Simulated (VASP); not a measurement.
# CdTe (F-43m) in VASP: single point with PBEsol

Aim: the single point of CdTe with PBEsol.

All numbers are computed with VASP 6.6.1; they aren't measurements. Logs are shortened: lines on timing, memory, paths and dates and some standing lists are left out, and cuts for length are marked.

### Step 1. The structure

Symmetry: F-43m, No. 216, cubic system. Conventional cell: a = 6.480 Å, b = 6.480 Å, c = 6.480 Å, α = 90.00°, β = 90.00°, γ = 90.00°. Cd (site symmetry -43m) is surrounded by 4 Te at 2.81 Å. Around Te (site symmetry -43m) lie 4 Cd at 2.81 Å.

### Step 2. Single point, PBEsol, non-collinear spin, zero start, spin-orbit coupling

The input, INCAR:

```
ALGO = Normal ; EDIFF = 1E-7
ENCUT = 520 ; GGA = PS
GGA_COMPAT = F ; ISIF = 2
ISMEAR = 0 ; LASPH = T
LCHARG = F ; LORBIT = 11
LORBMOM = T ; LREAL = F
LSORBIT = T ; LWAVE = F
MAGMOM = 0 0 0 0 0 0 ; NBANDS = 30
NELM = 150 ; PREC = Accurate
SIGMA = 0.01
```

The input, KPOINTS:

```
k-points
0
Gamma
  6 6 6
```

The input, POSCAR:

```
CdTe
1.0
    0.0000000000      3.2400000000      3.2400000000
    3.2400000000      0.0000000000      3.2400000000
    3.2400000000      3.2400000000      0.0000000000
Cd Te
1 1
Direct
    0.0000000000      0.0000000000      0.0000000000
    0.2500000000      0.2500000000      0.2500000000
```

Potentials or basis: VASP PAW PBE potentials, release 64 (Cd, Te).

Run with:

```sh
cat potpaw_PBE.64/Cd/POTCAR potpaw_PBE.64/Te/POTCAR > POTCAR
mpirun -np 1 vasp_ncl > vasp.out
```

OUTCAR:

```text
EDIFF = 1E-7
   ENCUT = 520
   GGA = PS
   ISIF = 2
   ISMEAR = 0
   LASPH = T
   LORBIT = 11
   LREAL = F
   LSORBIT = T
   NELM = 150
   PREC = Accurate

 ion  position               nearest neighbor table
   1  0.000  0.000  0.000-   2 2.81   2 2.81   2 2.81   2 2.81
   2  0.250  0.250  0.250-   1 2.81   1 2.81   1 2.81   1 2.81

  LATTYP: Found a face centered cubic cell.
 ALAT       =     6.4800000000

  Lattice vectors:

 A1 = (   0.0000000000,   3.2400000000,   3.2400000000)
 A2 = (   3.2400000000,   0.0000000000,   3.2400000000)
 A3 = (   3.2400000000,   3.2400000000,   0.0000000000)

Analysis of symmetry for initial positions (statically):
=====================================================================
 Subroutine PRICEL returns:
 Original cell was already a primitive cell.

 Routine SETGRP: Setting up the symmetry group for a
 face centered cubic supercell.

 Subroutine GETGRP returns: Found 24 space group operations
 (whereof 24 operations were pure point group operations)
 out of a pool of 48 trial point group operations.

The static configuration has the point symmetry T_d .

Analysis of symmetry for dynamics (positions and initial velocities):
=====================================================================
 Subroutine PRICEL returns:
 Original cell was already a primitive cell.

 Routine SETGRP: Setting up the symmetry group for a
 face centered cubic supercell.

 Subroutine GETGRP returns: Found 24 space group operations
 (whereof 24 operations were pure point group operations)
 out of a pool of 48 trial point group operations.

The dynamic configuration has the point symmetry T_d .

Analysis of structural, dynamic, and magnetic symmetry:
=====================================================================
 Subroutine PRICEL returns:
 Original cell was already a primitive cell.

 Routine SETGRP: Setting up the symmetry group for a
 face centered cubic supercell.

 Subroutine GETGRP returns: Found 24 space group operations
 (whereof 24 operations were pure point group operations)
 out of a pool of 48 trial point group operations.

The overall configuration has the point symmetry T_d .

 Subroutine INISYM returns: Found 24 space group operations
 (whereof 24 operations are pure point group operations),
 and found     1 'primitive' translations

----------------------------------------------------------------------------------------

                                     Primitive cell

  volume of cell :      68.0244

  direct lattice vectors                    reciprocal lattice vectors
     0.000000000  3.240000000  3.240000000    -0.154320988  0.154320988  0.154320988
     3.240000000  0.000000000  3.240000000     0.154320988 -0.154320988  0.154320988
     3.240000000  3.240000000  0.000000000     0.154320988  0.154320988 -0.154320988

  length of vectors
     4.582051942  4.582051942  4.582051942     0.267291791  0.267291791  0.267291791

  position of ions in fractional coordinates (direct lattice)
     0.000000000  0.000000000  0.000000000
     0.250000000  0.250000000  0.250000000

  ion indices of the primitive-cell ions
   primitive index   ion index
                 1           1
                 2           2

----------------------------------------------------------------------------------------

 KPOINTS: k-points

Automatic generation of k-mesh.
 Grid dimensions read from file:
 generate k-points for:    6    6    6

 Generating k-lattice:

  Cartesian coordinates                     Fractional coordinates (reciprocal lattice)
    -0.025720165  0.025720165  0.025720165     0.166666667  0.000000000  0.000000000
     0.025720165 -0.025720165  0.025720165     0.000000000  0.166666667  0.000000000
     0.025720165  0.025720165 -0.025720165     0.000000000  0.000000000  0.166666667
[... 93 lines left out ...]

 number of electron      17.9999996 magnetization       0.0000000      0.0000000      0.0000000

 number of electron      17.9999996 magnetization      -0.0000000      0.0000000      0.0000000

 Free energy of the ion-electron system (eV)
  ---------------------------------------------------
  ext. energy  EPLUGINS =         0.00000000
  ---------------------------------------------------
  free energy    TOTEN  =        -5.61004508 eV

  energy without entropy =       -5.61004508  energy(sigma->0) =       -5.61004508

 E-fermi :   2.5880     XC(G=0):  -8.7819

 val. band max:        2.4910275971   @ k =   0.0000   0.0000   0.0000
 cond. band min:       2.8830219567   @ k =   0.0000   0.0000   0.0000
 fundamental gap:      0.3919943596
 Fermi energy:         2.5879537303

 k-point     1 :       0.0000    0.0000    0.0000
  band No.  band energies     occupation
      1      -8.9887      1.00000
      2      -8.9887      1.00000
      3      -6.3520      1.00000
      4      -6.3520      1.00000
      5      -6.3520      1.00000
      6      -6.3520      1.00000
[... 715 lines left out ...]
     29      13.1929      0.00000
     30      13.3063      0.00000

------------------------ aborting loop because EDIFF is reached ----------------------------------------

  FORCE on cell =-STRESS in cart. coord.  units (eV):
  Direction    XX          YY          ZZ          XY          YZ          ZX
  --------------------------------------------------------------------------------------
  -------------------------------------------------------------------------------------
  Total        0.1689244      0.1689244      0.1689244      0.0000000      0.0000000      0.0000000
  in kB        3.9786706      3.9786706      3.9786706      0.0000000      0.0000000      0.0000000
  external PRESSURE =       3.9786706 kB  Pullay stress =       0.0000000 kB

 VOLUME and BASIS-vectors are now :
 -----------------------------------------------------------------------------
  energy-cutoff  :      520.00
  volume of cell :       68.02
      direct lattice vectors                 reciprocal lattice vectors
     0.000000000  3.240000000  3.240000000    -0.154320988  0.154320988  0.154320988
     3.240000000  0.000000000  3.240000000     0.154320988 -0.154320988  0.154320988
     3.240000000  3.240000000  0.000000000     0.154320988  0.154320988 -0.154320988

 POSITION                                       TOTAL-FORCE (eV/Angst)
 -----------------------------------------------------------------------------------
      0.00000      0.00000      0.00000         0.000000      0.000000      0.000000
      1.62000      1.62000      1.62000        -0.000000     -0.000000     -0.000000
 -----------------------------------------------------------------------------------
    total drift:                                0.000000      0.000000      0.000000

  FREE ENERGIE OF THE ION-ELECTRON SYSTEM (eV)
  ---------------------------------------------------
  free  energy   TOTEN  =        -5.6100450800 eV

  energy  without entropy=       -5.6100450800  energy(sigma->0) =       -5.61004508

 orbital moment (x)

 # of ion     p       d       tot
 ----------------------------------------
  1         0.000   0.000   0.000
  2        -0.000   0.000  -0.000
 ----------------------------------------
            0.000   0.000   0.000

 orbital moment (y)

 # of ion     p       d       tot
 ----------------------------------------
  1         0.000   0.000   0.000
  2        -0.000   0.000  -0.000
 ----------------------------------------
           -0.000   0.000   0.000

 orbital moment (z)

 # of ion     p       d       tot
 ----------------------------------------
  1         0.000  -0.000  -0.000
  2         0.000   0.000   0.000
 ----------------------------------------
            0.000  -0.000  -0.000

 Spin-Orbit-Coupling matrix elements

 Ion:    1  E_soc:     -0.0613429
 l=   1
     0.0000000    -0.0032154    -0.0032154
    -0.0032154     0.0000000    -0.0032154
    -0.0032154    -0.0032154     0.0000000
 l=   2
     0.0000000    -0.0014080     0.0000000    -0.0014080    -0.0056004
    -0.0014080     0.0000000    -0.0042003    -0.0014080    -0.0014001
     0.0000000    -0.0042003     0.0000000    -0.0042003     0.0000000
    -0.0014080    -0.0014080    -0.0042003     0.0000000    -0.0014001
    -0.0056004    -0.0014001     0.0000000    -0.0014001     0.0000000
 l=   3
     0.0000000     0.0000000     0.0000000     0.0000000     0.0000000     0.0000000     0.0000000
     0.0000000     0.0000000     0.0000000     0.0000000     0.0000000     0.0000000     0.0000000
     0.0000000     0.0000000     0.0000000     0.0000000     0.0000000     0.0000000     0.0000000
     0.0000000     0.0000000     0.0000000     0.0000000     0.0000000     0.0000000     0.0000000
     0.0000000     0.0000000     0.0000000     0.0000000     0.0000000     0.0000000     0.0000000
     0.0000000     0.0000000     0.0000000     0.0000000     0.0000000     0.0000000     0.0000000
     0.0000000     0.0000000     0.0000000     0.0000000     0.0000000     0.0000000     0.0000000

 Ion:    2  E_soc:     -0.1954485
 l=   1
     0.0000000    -0.0324990    -0.0324990
    -0.0324990     0.0000000    -0.0324990
    -0.0324990    -0.0324990     0.0000000
 l=   2
     0.0000000    -0.0000306     0.0000000    -0.0000306    -0.0000452
    -0.0000306     0.0000000    -0.0000339    -0.0000306    -0.0000113
     0.0000000    -0.0000339     0.0000000    -0.0000339     0.0000000
    -0.0000306    -0.0000306    -0.0000339     0.0000000    -0.0000113
    -0.0000452    -0.0000113     0.0000000    -0.0000113     0.0000000
 l=   3
     0.0000000     0.0000000     0.0000000     0.0000000     0.0000000     0.0000000     0.0000000
     0.0000000     0.0000000     0.0000000     0.0000000     0.0000000     0.0000000     0.0000000
     0.0000000     0.0000000     0.0000000     0.0000000     0.0000000     0.0000000     0.0000000
     0.0000000     0.0000000     0.0000000     0.0000000     0.0000000     0.0000000     0.0000000
     0.0000000     0.0000000     0.0000000     0.0000000     0.0000000     0.0000000     0.0000000
     0.0000000     0.0000000     0.0000000     0.0000000     0.0000000     0.0000000     0.0000000
     0.0000000     0.0000000     0.0000000     0.0000000     0.0000000     0.0000000     0.0000000

 total charge

# of ion       s       p       d       tot
------------------------------------------
    1        0.474   0.321   9.527  10.322
    2        1.352   2.048   0.022   3.421
--------------------------------------------------
tot          1.826   2.369   9.549  13.743

 magnetization (x)

# of ion       s       p       d       tot
------------------------------------------
    1        0.000   0.000   0.000   0.000
    2        0.000  -0.000  -0.000  -0.000
--------------------------------------------------
tot          0.000   0.000  -0.000   0.000

 magnetization (y)

# of ion       s       p       d       tot
------------------------------------------
    1        0.000   0.000   0.000   0.000
    2       -0.000   0.000   0.000   0.000
--------------------------------------------------
tot         -0.000   0.000   0.000   0.000

 magnetization (z)

# of ion       s       p       d       tot
------------------------------------------
    1        0.000   0.000  -0.000   0.000
    2        0.000   0.000   0.000   0.000
--------------------------------------------------
tot          0.000   0.000  -0.000   0.000
```

Run time: 99 s. Hardware: 1 thread of Intel Xeon Platinum 8375C at 2.90GHz (Ice Lake), shared host; peak memory 0.4 GiB.

Results:

```
Free energy                                           : -5.6100 eV
Pressure                                              : 0.4 GPa
Net moment                                            : 0.00 μB per cell
Valence electrons inside the program's atomic spheres : Cd 10.32; Te 3.42
```

Moments on the atoms (μB; x, y, z):
```
Cd  0.00 0.00 0.00
Te  0.00 0.00 0.00
```

Caveat: the PAW data sets were made with another functional, which shifts forces and pressure a little.
